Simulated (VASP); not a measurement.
# YSi2Os2 (I4/mmm) in VASP: a series of runs

The runs below take YSi2Os2 through single point, with PBE.

Everything below comes from runs of VASP 6.6.1. Logs are shortened: lines on timing, memory, paths and dates and some standing lists are left out, and cuts for length are marked.

## (1) The crystal as given

It takes space group I4/mmm (No. 139, tetragonal). Conventional cell: a = 4.171 Å, b = 4.171 Å, c = 9.701 Å, α = 90.00°, β = 90.00°, γ = 90.00°. Y (site symmetry 4/mmm) has 8 Os at 3.20 Å and 10 Si at 3.20 to 3.61 Å as nearest neighbours. Si (site symmetry 4mm) has 4 Os at 2.40 Å and 1 Si at 2.48 Å as nearest neighbours. Around Os (site symmetry -4m2) lie 4 Si at 2.40 Å.

The cell comes from a database or a generator and needn't be the stable form of this composition.

## (2) Single point, PBE

Contents of INCAR:

```
SYSTEM = YSi2Os2
  PREC = Accurate
  ENCUT = 520
  EDIFF = 1E-7
  ISMEAR = 0
  SIGMA = 0.1
  LREAL = .FALSE.
  LASPH = .TRUE.
  NELM = 100
  ALGO = Fast
  ISIF = 2
  LWAVE = .FALSE.
  LCHARG = .FALSE.
  GGA = PE
  NBANDS = 26
```

Contents of KPOINTS:

```
Automatic mesh
0
G
  12 12 12
  0 0 0
```

Contents of POSCAR:

```
YSi2Os2
1.0
   -2.0853031575      2.0853031575      4.8506210525
    2.0853031575     -2.0853031575      4.8506210525
    2.0853031575      2.0853031575     -4.8506210525
Y Si Os
1 2 2
Direct
    0.0000000000      0.0000000000      0.0000000000
    0.3719820493      0.3719820493      0.0000000000
    0.6280179507      0.6280179507      0.0000000000
    0.2500000000      0.7500000000      0.5000000000
    0.7500000000      0.2500000000      0.5000000000
```

Potentials or basis: VASP PAW PBE potentials, release 64 (Y_sv, Si, Os).

Command:

```console
> cat potpaw_PBE.64/Y_sv/POTCAR potpaw_PBE.64/Si/POTCAR potpaw_PBE.64/Os/POTCAR > POTCAR
> mpirun -np 1 vasp_std > vasp.out
```

OUTCAR:

```text
SYSTEM = YSi2Os2
   PREC = Accurate
   ENCUT = 520
   EDIFF = 1E-7
   ISMEAR = 0
   LREAL = .FALSE.
   LASPH = .TRUE.
   NELM = 100
   ISIF = 2
   GGA = PE

 ion  position               nearest neighbor table
   1  0.000  0.000  0.000-   5 3.20   4 3.20   4 3.20   5 3.20   4 3.20   5 3.20   5 3.20   4 3.20
                             3 3.20   3 3.20   2 3.20   2 3.20   3 3.20   2 3.20   3 3.20   2 3.20
   2  0.372  0.372  0.000-   4 2.40   5 2.40   4 2.40   5 2.40   3 2.48   1 3.20   1 3.20   1 3.20
                             1 3.20   1 3.61
   3  0.628  0.628  0.000-   4 2.40   5 2.40   4 2.40   5 2.40   2 2.48   1 3.20   1 3.20   1 3.20
                             1 3.20   1 3.61
   4  0.250  0.750  0.500-   2 2.40   3 2.40   2 2.40   3 2.40   5 2.95   5 2.95   5 2.95   5 2.95
                             1 3.20   1 3.20   1 3.20   1 3.20
   5  0.750  0.250  0.500-   2 2.40   3 2.40   2 2.40   3 2.40   4 2.95   4 2.95   4 2.95   4 2.95
                             1 3.20   1 3.20   1 3.20   1 3.20

  LATTYP: Found a body centered tetragonal cell.
 ALAT       =     4.1706063150
 C/A-ratio  =     2.3260987426

  Lattice vectors:

 A1 = (  -2.0853031575,   2.0853031575,   4.8506210525)
 A2 = (   2.0853031575,  -2.0853031575,   4.8506210525)
 A3 = (   2.0853031575,   2.0853031575,  -4.8506210525)

Analysis of symmetry for initial positions (statically):
=====================================================================
 Subroutine PRICEL returns:
 Original cell was already a primitive cell.

 Routine SETGRP: Setting up the symmetry group for a
 body centered tetragonal supercell.

 Subroutine GETGRP returns: Found 16 space group operations
 (whereof 16 operations were pure point group operations)
 out of a pool of 16 trial point group operations.

The static configuration has the point symmetry D_4h.

Analysis of symmetry for dynamics (positions and initial velocities):
=====================================================================
 Subroutine PRICEL returns:
 Original cell was already a primitive cell.

 Routine SETGRP: Setting up the symmetry group for a
 body centered tetragonal supercell.

 Subroutine GETGRP returns: Found 16 space group operations
 (whereof 16 operations were pure point group operations)
 out of a pool of 16 trial point group operations.

The dynamic configuration has the point symmetry D_4h.

 Subroutine INISYM returns: Found 16 space group operations
 (whereof 16 operations are pure point group operations),
 and found     1 'primitive' translations

----------------------------------------------------------------------------------------

                                     Primitive cell

  volume of cell :      84.3715

  direct lattice vectors                    reciprocal lattice vectors
    -2.085303157  2.085303157  4.850621053     0.000000000  0.239773291  0.103079584
     2.085303157 -2.085303157  4.850621053     0.239773291  0.000000000  0.103079584
     2.085303157  2.085303157 -4.850621053     0.239773291  0.239773291  0.000000000

  length of vectors
     5.676751105  5.676751105  5.676751105     0.260991631  0.260991631  0.339090639

  position of ions in fractional coordinates (direct lattice)
     0.000000000  0.000000000  0.000000000
     0.371982049  0.371982049  0.000000000
     0.628017951  0.628017951  0.000000000
     0.250000000  0.750000000  0.500000000
     0.750000000  0.250000000  0.500000000

  ion indices of the primitive-cell ions
   primitive index   ion index
                 1           1
                 2           2
                 3           3
                 4           4
                 5           5

----------------------------------------------------------------------------------------

 KPOINTS: Automatic mesh

Automatic generation of k-mesh.
 Grid dimensions read from file:
 generate k-points for:   12   12   12

 Generating k-lattice:

  Cartesian coordinates                     Fractional coordinates (reciprocal lattice)
     0.000000000  0.019981108  0.008589965     0.083333333 -0.000000000  0.000000000
     0.019981108  0.000000000  0.008589965    -0.000000000  0.083333333  0.000000000
     0.019981108  0.019981108  0.000000000     0.000000000  0.000000000  0.083333333

  Length of vectors
     0.021749303  0.021749303  0.028257553

  Shift w.r.t. Gamma in fractional coordinates (k-lattice)
     0.000000000  0.000000000  0.000000000

 Subroutine IBZKPT returns following result:
 ===========================================

 Found    163 irreducible k-points:

 Following reciprocal coordinates:
            Coordinates               Weight
  0.000000  0.000000  0.000000      1.000000
  0.083333  0.000000 -0.000000      8.000000
  0.166667  0.000000 -0.000000      8.000000
  0.250000  0.000000 -0.000000      8.000000
  0.333333  0.000000  0.000000      8.000000
  0.416667  0.000000 -0.000000      8.000000
[... 16 lines left out ...]
  0.500000  0.166667 -0.000000     16.000000
 -0.416667  0.166667  0.000000     16.000000
 [... further k-points ...]
   k-points           NKPTS =    163   k-points in BZ     NKDIM =    163   number of bands    NBANDS=     26
   number of dos      NEDOS =    301   number of ions     NIONS =      5
   total plane-waves  NPLWV =  74088
   dimension x,y,z NGX =    42 NGY =   42 NGZ =   42
   dimension x,y,z NGXF=    84 NGYF=   84 NGZF=   84
   ions per type =               1   2   2
   NGX,Y,Z   is equivalent  to a cutoff of  12.30, 12.30, 12.30 a.u.
   NGXF,Y,Z  is equivalent  to a cutoff of  24.60, 24.60, 24.60 a.u.
 SYSTEM =  YSi2Os2
   PREC   = accura    normal or accurate (medium, high low for compatibility)
   ISTART =      0    job   : 0-new  1-cont  2-samecut
   ICHARG =      2    charge: 1-file 2-atom 10-const
   ISPIN  =      1    spin polarized calculation?
   LNONCOLLINEAR =      F non collinear calculations
   LSORBIT =      F    spin-orbit coupling
   LASPH  =      T    aspherical Exc in radial PAW
   ENCUT  =  520.0 eV  38.22 Ry    6.18 a.u.  10.55 10.55 10.55*2*pi/ulx,y,z
   NELM   =    100;   NELMIN=  2; NELMDL= -5     # of ELM steps
   EDIFF  = 0.1E-06   stopping-criterion for ELM
   LREAL  =      F    real-space projection
   EDIFFG = 0.1E-05   stopping-criterion for IOM
   NSW    =      0    number of steps for IOM
   IBRION =     -1    ionic relax: 0-MD 1-quasi-New 2-CG
   NFREE  =      0    steps in history (QN), initial steepest desc. (CG)
   ISIF   =      2    stress and relaxation
   ISYM   =      2    0-nonsym 1-usesym 2-fastsym
   POTIM  = 0.5000    time-step for ionic-motion
   TEBEG  =    0.0;   TEEND  =   0.0 temperature during run
   PSTRESS=    0.0 pullay stress
   NELECT =      35.0000    total number of electrons
   NUPDOWN=      -1.0000    fix difference up-down
   EMIN   =  10.00;   EMAX   =-10.00  energy-range for DOS
   EFERMI =   0.00;   METHOD = LEGACY
   ISMEAR =     0;   SIGMA  =   0.10  broadening in eV -4-tet -1-fermi 0-gaus
   EFERMI_NEDOS =   21; number of points for ismear=-14 and -15
   IALGO  =     68    algorithm
   IMIX   =      4    mixing-type and parameters
     AMIX     =   0.40;   BMIX     =  1.00
     AMIX_MAG =   1.60;   BMIX_MAG =  1.00
  volume/ion in A,a.u.               =      16.87       113.87
  Fermi-wavevector in a.u.,A,eV,Ry     =   1.220953  2.307267 20.282560  1.490726
  Thomas-Fermi vector in A             =   2.356152
   LORBIT       =      0    0 simple, 1 ext, 2 COOP (PROOUT), +10 PAW based schemes
   GGA     = PE    functional components
   LHFCALC =     F    Hartree Fock is set to
   AEXX    =    0.0000 exact exchange contribution
   IVDW    =     0    specifies the selected vdW correction
   LEPSILON=     F    determine dielectric tensor
   LRPA    =     F    only Hartree local field effects (RPA)
 non-spin polarized calculation
 RMM-DIIS sequential band-by-band and
 Gauss-broadening in eV      SIGMA  =   0.10
  energy-cutoff  :      520.00
  volume of cell :       84.37
 maximum number of plane-waves:      2294
   NGX = 21   NGY = 21   NGZ = 21

 number of electron      35.0000001 magnetization

 Free energy of the ion-electron system (eV)
  ---------------------------------------------------
  ext. energy  EPLUGINS =         0.00000000
  ---------------------------------------------------
  free energy    TOTEN  =       -43.39138391 eV

  energy without entropy =      -43.37763606  energy(sigma->0) =      -43.38450999

 E-fermi :   7.2019     XC(G=0): -11.7380

 val. band max:        7.1969407137   @ k =  -0.1667   0.1667   0.0000
 cond. band min:       7.2028773392   @ k =  -0.3333  -0.3333   0.2500
 fundamental gap:      0.0059366255
 Fermi energy:         7.2019051782

 k-point     1 :       0.0000    0.0000    0.0000
  band No.  band energies     occupation
      1     -35.1056      2.00000
      2     -15.1316      2.00000
      3     -15.1316      2.00000
      4     -15.0483      2.00000
      5      -3.8711      2.00000
      6      -0.5528      2.00000
[... 18 lines left out ...]
     25      12.0243      0.00000
     26      12.3926      0.00000

 k-point     2 :       0.0833    0.0000   -0.0000
  band No.  band energies     occupation
      1     -35.1054      2.00000
      2     -15.1375      2.00000
      3     -15.1309      2.00000
      4     -15.0484      2.00000
      5      -3.7923      2.00000
      6      -0.5539      2.00000
[... 18 lines left out ...]
     25      12.1889      0.00000
     26      12.2785      0.00000

 k-point     3 :       0.1667    0.0000   -0.0000
  band No.  band energies     occupation
      1     -35.1047      2.00000
      2     -15.1536      2.00000
      3     -15.1289      2.00000
      4     -15.0484      2.00000
      5      -3.5637      2.00000
      6      -0.5632      2.00000
[... 572 lines left out ...]
 k-point    23 :       0.5000    0.1667   -0.0000
  band No.  band energies     occupation
      1     -35.1012      2.00000
      2     -15.2138      2.00000
      3     -15.1411      2.00000
      4     -15.0458      2.00000
      5      -2.0804      2.00000
      6      -0.7832      2.00000
[... 18 lines left out ...]
     25      12.6687      0.00000
     26      12.8932      0.00000

 k-point    24 :      -0.4167    0.1667    0.0000
  band No.  band energies     occupation
      1     -35.1015      2.00000
      2     -15.2085      2.00000
      3     -15.1420      2.00000
      4     -15.0448      2.00000
      5      -2.3297      2.00000
      6      -0.5399      2.00000
[... 18 lines left out ...]
     25      12.6430      0.00000
     26      12.8983      0.00000

 [... further k-points ...]

------------------------ aborting loop because EDIFF is reached ----------------------------------------

  FORCE on cell =-STRESS in cart. coord.  units (eV):
  Direction    XX          YY          ZZ          XY          YZ          ZX
  --------------------------------------------------------------------------------------
  -------------------------------------------------------------------------------------
  Total        0.1851962      0.1851962     -0.0117837      0.0000000      0.0000000      0.0000000
  in kB        3.5167936      3.5167936     -0.2237668      0.0000000      0.0000000      0.0000000
  external PRESSURE =       2.2699401 kB  Pullay stress =       0.0000000 kB

 VOLUME and BASIS-vectors are now :
 -----------------------------------------------------------------------------
  energy-cutoff  :      520.00
  volume of cell :       84.37
      direct lattice vectors                 reciprocal lattice vectors
    -2.085303157  2.085303157  4.850621053     0.000000000  0.239773291  0.103079584
     2.085303157 -2.085303157  4.850621053     0.239773291  0.000000000  0.103079584
     2.085303157  2.085303157 -4.850621053     0.239773291  0.239773291  0.000000000

 POSITION                                       TOTAL-FORCE (eV/Angst)
 -----------------------------------------------------------------------------------
      0.00000      0.00000      0.00000         0.000000      0.000000     -0.000000
      0.00000      0.00000      3.60869        -0.000000     -0.000000      0.049530
      0.00000      0.00000      6.09255         0.000000      0.000000     -0.049530
      2.08530      0.00000      2.42531         0.000000      0.000000      0.000000
      0.00000      2.08530      2.42531         0.000000      0.000000     -0.000000
 -----------------------------------------------------------------------------------
    total drift:                               -0.000000     -0.000000     -0.000000

  FREE ENERGIE OF THE ION-ELECTRON SYSTEM (eV)
  ---------------------------------------------------
  free  energy   TOTEN  =       -43.3913839090 eV

  energy  without entropy=      -43.3776360640  energy(sigma->0) =      -43.38450999
```

Run time: 14 min. Hardware: 1 thread of Intel Xeon Platinum 8488C (Sapphire Rapids), shared host; peak memory 0.56 GiB.

Results:

| Property | Result |
| --- | --- |
| Free energy | -43.3914 eV |
| Pressure | 0.2 GPa |
| Largest force | 0.050 eV/Å |
| Band gap on the k mesh | none (metal or under the smearing width) |

Forces in eV/Å, atoms in the order of the input:
```
Y    0.000  0.000  0.000
Si   0.000  0.000  0.050
Si   0.000  0.000 -0.050
Os   0.000  0.000  0.000
Os   0.000  0.000  0.000
```

Levels at points of the mesh, in eV from the Fermi level:
```tsv
k point	band 13	band 14	band 15	band 16	band 17	band 18	band 19	band 20	band 21	band 22
(0.00, 0.00, 0.00)	-1.80	-1.03	-0.81	-0.33	-0.33	-0.23	0.43	2.32	3.04	3.38
(0.50, 0.00, 0.00)	-2.44	-2.03	-1.92	-1.75	-0.90	-0.27	0.98	2.82	3.06	3.69
(0.50, 0.50, 0.00)	-2.52	-2.26	-2.13	-0.88	-0.64	-0.44	-0.29	2.43	2.60	3.73
(0.50, 0.50, 0.50)	-2.40	-2.40	0.38	0.54	0.54	0.85	2.32	2.48	3.01	3.56
```

The run has no spin-orbit coupling, so splittings on Os are missing.

## (3) Single point, PBE

This run uses another cell than the first one, of 16.72 Å³/atom, 0.991 times its volume.

Contents of INCAR:

```
PREC = Accurate
ENCUT = 520
EDIFF = 1E-6
ISMEAR = 0
SIGMA = 0.1
LREAL = False
LASPH = True
NELM = 100
ALGO = Fast
ISIF = 2
LWAVE = False
LCHARG = False
GGA = PE
NBANDS = 26
```

Contents of KPOINTS:

```
regular mesh
0
Gamma
  6 6 6
```

Contents of POSCAR:

```
YSi2Os2
1.0
   -2.0871512900      2.0871512900      4.7981476800
    2.0871512900     -2.0871512900      4.7981476800
    2.0871512900      2.0871512900     -4.7981476800
Y Si Os
1 2 2
Direct
    0.0000000000      0.0000000000      0.0000000000
    0.3699588800      0.3699588800      0.0000000000
    0.6300411200      0.6300411200      0.0000000000
    0.2500000000      0.7500000000      0.5000000000
    0.7500000000      0.2500000000      0.5000000000
```

Potentials or basis: VASP PAW PBE potentials, release 64 (Y_sv, Si, Os).

Command:

```console
> cat potpaw_PBE.64/Y_sv/POTCAR potpaw_PBE.64/Si/POTCAR potpaw_PBE.64/Os/POTCAR > POTCAR
> mpirun -np 1 vasp_std > vasp.out
```

Run time: 2.5 min. Hardware: 1 thread of Intel Xeon Platinum 8259CL at 2.50GHz (Skylake/Cascade Lake), shared host; peak memory 0.31 GiB.

Results (log left out):

| Item | Value |
| --- | --- |
| Free energy | -43.3877 eV |
| Pressure | 2.5 GPa |
| Largest force | 0.334 eV/Å |
| Band gap on the k mesh | none (metal or under the smearing width) |

Forces in eV/Å, atoms in the order of the input:
```
Y    0.000  0.000  0.000
Si   0.000  0.000  0.334
Si   0.000  0.000 -0.334
Os   0.000  0.000  0.000
Os   0.000  0.000  0.000
```

Stress tensor (GPa, compression positive):
```
2.63 0.00 0.00
0.00 2.63 0.00
0.00 0.00 2.33
```

Levels at points of the mesh, in eV from the Fermi level:
```tsv
k point	band 14	band 15	band 16	band 17	band 18	band 19	band 20	band 21
(0.00, 0.00, 0.00)	-1.03	-0.77	-0.42	-0.42	-0.25	0.33	2.27	3.07
(0.50, 0.00, 0.00)	-2.10	-2.03	-1.83	-0.87	-0.25	1.03	2.87	3.07
(0.50, 0.50, 0.00)	-2.36	-2.14	-0.90	-0.64	-0.52	-0.36	2.38	2.53
(0.50, 0.50, 0.50)	-2.48	0.28	0.49	0.49	0.99	2.27	2.47	3.02
```

Spin-orbit coupling is left out, which matters for the levels of Os.
